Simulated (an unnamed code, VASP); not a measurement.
# Cross-check of H23C11 (amorphous polyisobutylene at 640 K) between VASP and the unnamed code

Aim: how closely do two programs agree when they are given the same cell, functional and k mesh? Of the first pair: The structure shown is the start of the unnamed-code relaxation below; VASP solves that cell, so the two are compared at the walk's first step.

Calculated with the unnamed code; plane waves, with VASP 6.6.1 beside it; PBE with D3(BJ).

**1. The starting structure**

The cell holds 136 atoms: 44 C and 92 H. Cell: a = 11.429 Å, b = 11.429 Å, c = 11.429 Å, α = 90.0°, β = 90.0°, γ = 90.0°. As first built, before any earlier steps moved the atoms or strained the cell (in the runner's words): 2 polyisobutylene chains of 5 units placed at random, at 0.691 g/cm^3; overlaps pushed apart, then 20 ps at 800 K with MMFF94 bonds, angles, torsions, charges and radii (Halgren, J. Comput. Chem. 17, 490 (1996)) in harmonic and 12-6 forms; charges of ions scaled by 0.8. Snapshot after 30 ps at 640 K and fixed volume. The cell carries charge −1.

**2. The unnamed code: relaxation, PBE with D3(BJ)**

The unnamed code runs on its default PAW (the set named soft_2) files.

The two programs are compared at the cell with which this relaxation starts, whose forces are those of its first step.

Contents of input.yaml:

```yaml
crystal:
  lattice:
    - [11.42893, 0.0, 0.0]
    - [0.0, 11.42893, 0.0]
    - [0.0, 0.0, 11.42893]
  atoms:
    - { symbol: C, position: [0.05187, 0.58118, 0.91543] }
    - { symbol: C, position: [0.0016, 0.54351, 0.79713] }
    - { symbol: C, position: [0.91899, 0.43635, 0.79888] }
    - { symbol: C, position: [0.81369, 0.46234, 0.87929] }
    - { symbol: C, position: [0.98221, 0.32823, 0.84908] }
    - { symbol: C, position: [0.86424, 0.40943, 0.67659] }
    - { symbol: C, position: [0.93325, 0.3959, 0.55865] }
    - { symbol: C, position: [0.9609, 0.51836, 0.50905] }
    - { symbol: C, position: [0.04863, 0.32882, 0.57349] }
    - { symbol: C, position: [0.84358, 0.33141, 0.47727] }
    - { symbol: C, position: [0.86813, 0.28252, 0.35161] }
    - { symbol: C, position: [0.74506, 0.26404, 0.29849] }
    - { symbol: C, position: [0.93265, 0.37044, 0.27291] }
    - { symbol: C, position: [0.93237, 0.16269, 0.36634] }
    - { symbol: C, position: [0.99246, 0.09028, 0.26684] }
    - { symbol: C, position: [0.10224, 0.15398, 0.22073] }
    - { symbol: C, position: [0.03491, 0.97812, 0.32875] }
    - { symbol: C, position: [0.90313, 0.06406, 0.16787] }
    - { symbol: C, position: [0.91891, 0.96738, 0.07311] }
    - { symbol: C, position: [0.82378, 0.99139, 0.98045] }
    - { symbol: C, position: [0.89608, 0.84369, 0.12152] }
    - { symbol: C, position: [0.03836, 0.97016, 0.01175] }
    - { symbol: H, position: [0.98342, 0.60718, 0.97762] }
    - { symbol: H, position: [0.11043, 0.65666, 0.90442] }
    - { symbol: H, position: [0.10334, 0.5112, 0.95642] }
    - { symbol: H, position: [0.07528, 0.5252, 0.73802] }
    - { symbol: H, position: [0.95378, 0.61768, 0.7582] }
    - { symbol: H, position: [0.76753, 0.54198, 0.85112] }
    - { symbol: H, position: [0.84095, 0.47418, 0.97068] }
    - { symbol: H, position: [0.75064, 0.38967, 0.87731] }
[... 100 atom lines left out ...]
    - { symbol: H, position: [0.45841, 0.70306, 0.06917] }
    - { symbol: H, position: [0.36776, 0.60326, 0.99292] }
    - { symbol: H, position: [0.30406, 0.71035, 0.08551] }
    - { symbol: H, position: [0.26951, 0.42163, 0.24224] }
    - { symbol: H, position: [0.26353, 0.4438, 0.08829] }
    - { symbol: H, position: [0.19203, 0.54356, 0.18388] }
total_charge: -1
kpoints:
  mp_grid: { grid: [1, 1, 1] }
hamiltonian:
  xc: pbe
  dispersion: d3bj
scf:
  occupations: { method: fermi_dirac, width: 0.01 }
  lower_state_search: "off"
output:
  forces: true
magnetization:
  spin_polarized: true
  initial_magnetization: 1
relax:
  f_tol: 0.05
  max_steps: 90
```

Run with:

```sh
$ dft run input.yaml --threads 4 --pin off --max-ram 8192MiB --backend cpu --events-out ev --progress --plain --runs-dir out
```

Numbers of over 12 decimals in the logs are rounded to 6 here.

The log of the run:

```text
Engine: dft, x86_64-unknown-linux-gnu
Pseudopotentials: kind: paw
Pseudopotential: C, paw, valence charge 4, recommended cutoff 420 eV (normal), C.paw
Pseudopotential: H, paw, valence charge 1, recommended cutoff 420 eV (normal), H.paw
Functional definition: PBE
  parameter kappa = 0.804
  parameter beta = 0.066725
  exchange = pbe_x(kappa = kappa, mu = beta*pi^2/3)
  correlation = pbe_c(beta = beta)
Crystal: 136 atoms, lattice volume = 1492.852 Å³
Basis set: ecut = 420 eV, 29039 PW (Γ), exchange–correlation on 160×160×160 points (8 copies of the dense FFT grid, shifted against one another)
Bands: 271, of which v1, the nominal top of the filled ones, is band 135 counted from 1 (134 counted from 0)
Symmetry: 1 space group operations
Space group: P1 (ITA 1), of the structure as read, at distance tolerance 1.1e-4 Å
Magnetic group: BNS 1.1 (UNI 1), of the structure as read, at distance tolerance 1.1e-4 Å
k-points: 1
Non-local potential: C, projectors of the file, l = 0: 2, l = 1: 2, l = 2: 1
Non-local potential: H, projectors of the file, l = 0: 2, l = 1: 1
PAW form: soft (Blöchl's): semilocal exchange-correlation on the pseudo side does not see the compensation charge
PAW one-centre angular grid: C, 110 points (default); XC on 64 Gauss nodes
PAW one-centre angular grid: H, 110 points (default); XC on 64 Gauss nodes
Initial density: superposition of atomic densities (chi_scale 0.1, normalization cell)
Starting moments: Σ|m| = 1 μB on 136 of 136 sites
Initial wavefunctions: pseudopotential atomic-orbital guess
Functional: x = pbe(κ = 0.804, μ = 0.219515), c = pbe(β = 0.066725)
SCF iter   1: F=—  HF=-12592.839496 eV  |F-HF|=—  |Δ(HF+E_count)|=         —  Δρ=5.29e-2 (↑5.25e-2 ↓5.29e-2)  dr2=1.97e2  dr2_m=3.82e-3  M=1.000 μB ∫|m|=1.009 μB  β_m=1.00  ethr=3.10e-3  ⟨swp⟩=6.0  Hψ=2588  notcnv=0  defer=60
preconditioner: auto → Resta (q_TF=auto, 2.050 Å⁻¹)  ε∞=1.8  [insulator: Δε(μ)=0.654 eV  Ē_g=14.665 eV  σ=0.010 eV  W_gap=1.00  n_scr=202 (ndim 8)  ℏωp=13.5 eV  f_vac=0.197  D(μ)=0.00/eV (n_scr^D=0)  ε∞_Penn≈1.8]
spin=Collinear: Resta preconditioning applied to the charge; magnetization (m = ρ↑ − ρ↓) channel mixes plain (no charge-response kernel on spin).
SCF iter   2: F=—  HF=-12547.337203 eV  |F-HF|=—  |Δ(HF+E_count)|=         —  Δρ=3.21e-2 (↑3.20e-2 ↓3.21e-2)  dr2=6.10e1  dr2_m=4.73e-4  M=0.587 μB ∫|m|=0.625 μB  β_m=0.30  ethr=3.10e-3  ⟨swp⟩=3.0  Hψ=919  notcnv=0  defer=260
Mixer restart at iter 2: flushing history
SCF iter   3: F=—  HF=-12534.526248 eV  |F-HF|=—  |Δ(HF+E_count)|=    1.28e1  Δρ=2.14e-2 (↑2.14e-2 ↓2.14e-2)  dr2=2.29e1  dr2_m=4.10e-4  M=0.515 μB ∫|m|=0.553 μB  β_m=0.30  ethr=3.10e-3  ⟨swp⟩=3.0  Hψ=556  notcnv=0  defer=260
SCF iter   4: F=—  HF=-12527.464789 eV  |F-HF|=—  |Δ(HF+E_count)|=    7.06e0  Δρ=7.28e-3 (↑7.28e-3 ↓7.00e-3)  dr2=1.87e0  dr2_m=1.09e-3  M=0.337 μB ∫|m|=0.480 μB  β_m=0.30  ethr=3.10e-3  ⟨swp⟩=3.5  Hψ=700  notcnv=0  defer=259
SCF iter   5: F=—  HF=-12526.996099 eV  |F-HF|=—  |Δ(HF+E_count)|=   4.69e-1  Δρ=1.42e-3 (↑1.42e-3 ↓1.31e-3)  dr2=8.05e-2  dr2_m=7.90e-4  M=0.032 μB ∫|m|=0.091 μB  β_m=0.30  ethr=6.96e-4  ⟨swp⟩=4.0  Hψ=894  notcnv=0  defer=258
SCF iter   6: F=—  HF=-12527.015705 eV  |F-HF|=—  |Δ(HF+E_count)|=   1.96e-2  Δρ=8.66e-4 (↑8.66e-4 ↓7.82e-4)  dr2=2.65e-2  dr2_m=5.54e-4  M=-0.040 μB ∫|m|=0.073 μB  β_m=0.30  ethr=2.99e-5  ⟨swp⟩=4.0  Hψ=576  notcnv=0  defer=258
SCF iter   7: F=—  HF=-12527.034218 eV  |F-HF|=—  |Δ(HF+E_count)|=   1.85e-2  Δρ=3.29e-4 (↑3.29e-4 ↓2.86e-4)  dr2=3.03e-3  dr2_m=3.74e-4  M=-0.093 μB ∫|m|=0.107 μB  β_m=0.30  ethr=9.86e-6  ⟨swp⟩=3.5  Hψ=788  notcnv=0  defer=258
SCF iter   8: F=—  HF=-12527.037566 eV  |F-HF|=—  |Δ(HF+E_count)|=   3.35e-3  Δρ=1.59e-4 (↑1.28e-4 ↓1.59e-4)  dr2=6.66e-4  dr2_m=1.32e-4  M=-0.045 μB ∫|m|=0.059 μB  β_m=0.30  ethr=1.13e-6  ⟨swp⟩=2.5  Hψ=515  notcnv=0  defer=258
SCF iter   9: F=—  HF=-12527.038112 eV  |F-HF|=—  |Δ(HF+E_count)|=   5.46e-4  Δρ=7.46e-5 (↑6.27e-5 ↓7.46e-5)  dr2=1.75e-4  dr2_m=4.61e-5  M=-0.011 μB ∫|m|=0.027 μB  β_m=0.30  ethr=2.47e-7  ⟨swp⟩=3.0  Hψ=570  notcnv=0  defer=258
iter 10 did not close the SCF: its close was put off for the mixes of the spin-set hold (scf_convergence_deferred on its scf_iter line)
SCF iter  10: F=—  HF=-12527.038202 eV  |F-HF|=—  |Δ(HF+E_count)|=   9.02e-5  Δρ=4.18e-5 (↑4.18e-5 ↓3.98e-5)  dr2=1.63e-5  dr2_m=1.99e-5  M=0.003 μB ∫|m|=0.019 μB  β_m=0.30  ethr=2.32e-8  ⟨swp⟩=2.0  Hψ=1304  notcnv=0
iter 11 did not close the SCF: its close was put off for a magnetic moment that had not settled (scf_convergence_deferred on its scf_iter line)
SCF iter  11: F=-12527.038295 eV  HF=-12527.038260 eV  |F-HF|=3.55e-5  |Δ(HF+E_count)|=   5.81e-5  Δρ=2.91e-5 (↑2.91e-5 ↓2.86e-5)  dr2=5.41e-6  dr2_m=1.07e-5  M=0.005 μB ∫|m|=0.017 μB  β_m=0.30  ethr=6.05e-9  ⟨swp⟩=1.0  Hψ=1067  notcnv=0
Mixer restart at iter 11: flushing history
[...]
- { symbol: H, position: [0.750914, 0.388500, 0.877079] }
    - { symbol: H, position: [0.065982, 0.310479, 0.804799] }
    - { symbol: H, position: [0.00127904, 0.339912, 0.942301] }
    - { symbol: H, position: [0.927618, 0.249709, 0.840129] }
    - { symbol: H, position: [0.797214, 0.476794, 0.660111] }
    - { symbol: H, position: [0.814340, 0.327395, 0.689550] }
    - { symbol: H, position: [0.011875, 0.570657, 0.572847] }
    - { symbol: H, position: [0.879597, 0.567539, 0.492105] }
    - { symbol: H, position: [0.011465, 0.514945, 0.429218] }
    - { symbol: H, position: [0.035603, 0.240762, 0.609261] }
    - { symbol: H, position: [0.094420, 0.320578, 0.489303] }
    - { symbol: H, position: [0.108373, 0.376052, 0.632248] }
    - { symbol: H, position: [0.769108, 0.391987, 0.469336] }
    - { symbol: H, position: [0.809621, 0.256124, 0.527308] }
    - { symbol: H, position: [0.748637, 0.229942, 0.209342] }
    - { symbol: H, position: [0.697620, 0.347661, 0.296005] }
    - { symbol: H, position: [0.693319, 0.202742, 0.352016] }
    - { symbol: H, position: [0.889137, 0.455400, 0.274845] }
    - { symbol: H, position: [0.931230, 0.339792, 0.181130] }
    - { symbol: H, position: [0.024514, 0.382190, 0.297318] }
    - { symbol: H, position: [0.00101435, 0.174529, 0.432195] }
    - { symbol: H, position: [0.867855, 0.103696, 0.408121] }
    - { symbol: H, position: [0.153263, 0.189374, 0.293958] }
    - { symbol: H, position: [0.159316, 0.094129, 0.172429] }
[...]
- { symbol: C, position: [0.489754, 0.317257, 0.659659] }
    - { symbol: C, position: [0.519584, 0.267516, 0.780157] }
    - { symbol: C, position: [0.443068, 0.165168, 0.826865] }
    - { symbol: C, position: [0.316613, 0.209095, 0.841832] }
    - { symbol: C, position: [0.492774, 0.134491, 0.947950] }
    - { symbol: C, position: [0.451342, 0.063758, 0.735940] }
    - { symbol: C, position: [0.418755, 0.934532, 0.762328] }
    - { symbol: C, position: [0.511742, 0.873385, 0.838749] }
    - { symbol: C, position: [0.300564, 0.923315, 0.826221] }
    - { symbol: C, position: [0.399229, 0.865035, 0.645682] }
    - { symbol: C, position: [0.485744, 0.855362, 0.539797] }
    - { symbol: C, position: [0.610204, 0.823870, 0.579080] }
    - { symbol: C, position: [0.490058, 0.971457, 0.471127] }
    - { symbol: C, position: [0.426482, 0.759316, 0.461603] }
    - { symbol: C, position: [0.485481, 0.690840, 0.358681] }
    - { symbol: C, position: [0.550651, 0.770164, 0.272177] }
    - { symbol: C, position: [0.571564, 0.599418, 0.408087] }
    - { symbol: C, position: [0.379876, 0.626188, 0.300128] }
    - { symbol: C, position: [0.383024, 0.562854, 0.179390] }
    - { symbol: C, position: [0.486979, 0.479501, 0.161794] }
    - { symbol: C, position: [0.378628, 0.650268, 0.076925] }
    - { symbol: C, position: [0.270247, 0.488946, 0.174288] }
[...]
- { symbol: H, position: [0.570923, 0.525980, 0.156727] }
    - { symbol: H, position: [0.476254, 0.431453, 0.079023] }
    - { symbol: H, position: [0.458560, 0.702642, 0.069479] }
    - { symbol: H, position: [0.367133, 0.603319, 0.993627] }
    - { symbol: H, position: [0.304415, 0.710851, 0.086561] }
    - { symbol: H, position: [0.269623, 0.421755, 0.243227] }
    - { symbol: H, position: [0.262680, 0.444198, 0.089408] }
    - { symbol: H, position: [0.192025, 0.543924, 0.185740] }
```

It took 35 s on 4 threads of Intel Xeon Platinum 8259CL at 2.50GHz (Skylake/Cascade Lake), shared host; peak memory 2.4 GiB.

Reading the cycles: dr2 is the Hartree energy of the density residual (eV), the measure of convergence; HF is the Harris–Foulkes estimate of the energy, which meets the free energy F at convergence.

**3. VASP: single point, PBE with D3(BJ), start cell, pair 1**

The same cell, functional, mesh and smearing now go to VASP, with its own data sets.

Lines of VASP's logs that name or quote its potential files are left out.

Contents of INCAR:

```
SYSTEM = H23C11
PREC = Accurate
ENCUT = 520
EDIFF = 1E-06
NELM = 200
ISMEAR = -1
SIGMA = 0.01
LREAL = Auto
ALGO = Normal
GGA = PE
IVDW = 12
NELECT = 269
NBANDS = 229
ISPIN = 2
MAGMOM = 0 0 0 0 0 -0 0 0 0 0 0 0 0 0 0 0 0 0 0 0 0 0 0 0 0 0 0 -0 0 0 0 0 0 0 0 0 0 0 0 -0 0 0 0 0 -0 0 -0 0 0 -0 -0 0 0 -0 0 0 0 0 0 -0 0 0 0 -0 0 -0 0 0 -0 0 0 0 0 0 0 0 0 0 0 -0 0 0 0 -0 0 0 0 0 0 0 0 0 0 -0 -0 -0 0 0 -0 0 0 0 0 0 0 0 -0 0 0 0 0 0 0 0 0 0 0 0 0 0 0 0 0 -0 0 0 0 0 -0 -0 -0 -0 0 0 -0 0
LORBIT = 11
LWAVE = .FALSE.
LCHARG = .FALSE.
ISIF = 2
LASPH = .TRUE.
GGA_COMPAT = .FALSE.
```

Contents of POSCAR:

```
H23C11
1.0
   11.4289300000      0.0000000000      0.0000000000
    0.0000000000     11.4289300000      0.0000000000
    0.0000000000      0.0000000000     11.4289300000
C H
44 92
Direct
    0.0518683726      0.5811830154      0.9154312783
    0.0016011998      0.5435066975      0.7971262402
    0.9189924166      0.4363488096      0.7988761853
    0.8136894705      0.4623442439      0.8792861624
    0.9822091832      0.3282284518      0.8490821100
    0.8642366346      0.4094259043      0.6765900220
    0.9332457194      0.3958988287      0.5586524723
    0.9609036016      0.5183599865      0.5090502785
    0.0486309742      0.3288234332      0.5734920067
    0.8435785327      0.3314133519      0.4772712756
    0.8681302624      0.2825198859      0.3516077183
    0.7450566238      0.2640404657      0.2984881349
    0.9326507381      0.3704371275      0.2729126874
    0.9323707469      0.1626923955      0.3663422560
    0.9924638614      0.0902796675      0.2668403779
    0.1022405422      0.1539776690      0.2207293246
    0.0349114047      0.9781230614      0.3287534354
    0.9031291643      0.0640567402      0.1678722330
    0.9189136691      0.9673783985      0.0731127061
    0.8237779040      0.9913876452      0.9804504884
    0.8960768856      0.8436922792      0.1215161874
    0.0383587965      0.9701608112      0.0117508813
    0.4895383907      0.3170900513      0.6603417818
    0.5195761983      0.2674441089      0.7808692502
    0.4430335998      0.1650635711      0.8275140367
    0.3164775705      0.2089171952      0.8422835734
    0.4924695488      0.1340020457      0.9486802352
    0.4515033341      0.0637767490      0.7363681464
    0.4189543553      0.9345319291      0.7626610715
    0.5120514344      0.8733625982      0.8389411782
[... 100 atom lines left out ...]
    0.4584068675      0.7030579416      0.0691665799
    0.3677597115      0.6032585728      0.9929188472
    0.3040617101      0.7103464629      0.0855110671
    0.2695090442      0.4216317713      0.2422361498
    0.2635329817      0.4438035757      0.0882934798
    0.1920302251      0.5435591958      0.1838842306
```

Contents of KPOINTS:

```
Automatic mesh
0
Gamma
1 1 1
0 0 0
```

The projector-augmented-wave data sets are C and H (PBE family, release 64).

Run with:

```sh
$ export OMP_NUM_THREADS=3
$ mpirun -np 1 vasp_gam
```

The log of the run:

```text
[banner, memory and clock lines left out]
running    1 mpi-ranks, on    1 nodes
[...]
Offloading initialized ...    1 GPUs detected
[...]
LDA part: xc-table for (Slater+PW92), standard interpolation
 POSCAR, INCAR and KPOINTS ok, starting setup
[...]
entering main loop
       N       E                     dE             d eps       ncg     rms          rms(c)
DAV:   1     0.164883157831E+04    0.16488E+04   -0.12635E+05   924   0.103E+03
DAV:   2    -0.577474756007E+03   -0.22263E+04   -0.21077E+04  1150   0.240E+02
DAV:   3    -0.808063343703E+03   -0.23059E+03   -0.22877E+03  1192   0.781E+01
DAV:   4    -0.814802364583E+03   -0.67390E+01   -0.67153E+01  1216   0.154E+01
DAV:   5    -0.814998250154E+03   -0.19589E+00   -0.19557E+00  1288   0.246E+00BRMIX: very serious problems
 the old and the new charge density differ
 old charge density:   268.00000 new  269.00000
    0.441E+01
DAV:   6    -0.750646447696E+03    0.64352E+02   -0.94917E+01  1056   0.150E+01    0.223E+01
DAV:   7    -0.739369298640E+03    0.11277E+02   -0.25793E+01  1184   0.813E+00    0.115E+01
DAV:   8    -0.737660802089E+03    0.17085E+01   -0.52258E+00  1224   0.395E+00    0.276E+00
DAV:   9    -0.737486630351E+03    0.17417E+00   -0.10653E+00  1080   0.176E+00    0.114E+00
[...]
DAV:  19    -0.737541991886E+03   -0.36844E-05   -0.12019E-05  1088   0.779E-03    0.439E-03
DAV:  20    -0.737541993259E+03   -0.13726E-05   -0.30379E-06   856   0.406E-03    0.277E-03
DAV:  21    -0.737541993484E+03   -0.22542E-06   -0.99058E-07   792   0.238E-03
   1 F= -.74349168E+03 E0= -.74348475E+03  d E =-.138629E-01  mag=    -0.0002
```

Hardware: 1 × NVIDIA H100 80GB HBM3 (shared with other runs) with 1 MPI rank × 3 threads of AMD EPYC 7R13 (Zen 3), shared host.

Parts of OUTCAR (step 3):

```text
 magnetization (x)
# of ion       s       p       d       tot
------------------------------------------
    1        0.000   0.000   0.000   0.000
    2        0.000   0.000   0.000   0.000
    3        0.000  -0.000   0.000  -0.000
    4        0.000   0.000   0.000   0.000
    5        0.000   0.000   0.000   0.000
    6        0.000   0.000   0.000   0.000
[...]
134       -0.000   0.000   0.000  -0.000
  135       -0.000   0.000   0.000  -0.000
  136       -0.000   0.000   0.000   0.000
--------------------------------------------------
tot          0.000   0.000   0.000   0.000
```

This run allows spin, but its moments start at zero, where symmetry between the spins tends to hold them. Its electron count is odd, so without a moment it is a metal by construction. Dispersion corrections of this kind ignore metallic screening and tend to overbind metals.

(Part 1 of 2 ends here.)

[Lines on the potential files, build, host, timing and source positions are cut from VASP's logs without a mark.]

[Logs are printed without paths, hosts, clocks, repeated set-up lines and the standing remarks that a program may print on its own settings, such as how far it seeks lower states.]

[Hosts, paths, dates, database ids (printed as entryN), source tags and the programs' standing remarks are cut or masked in the printed files.]

[VASP runs that did not converge can be left out without a line of their own.]

[The MMFF94 radii named for the starting cell were scaled by 0.96; in molecules described by MMFF94, hydrogen bound to N, O or S took a small fixed 12-6 site in their place.]
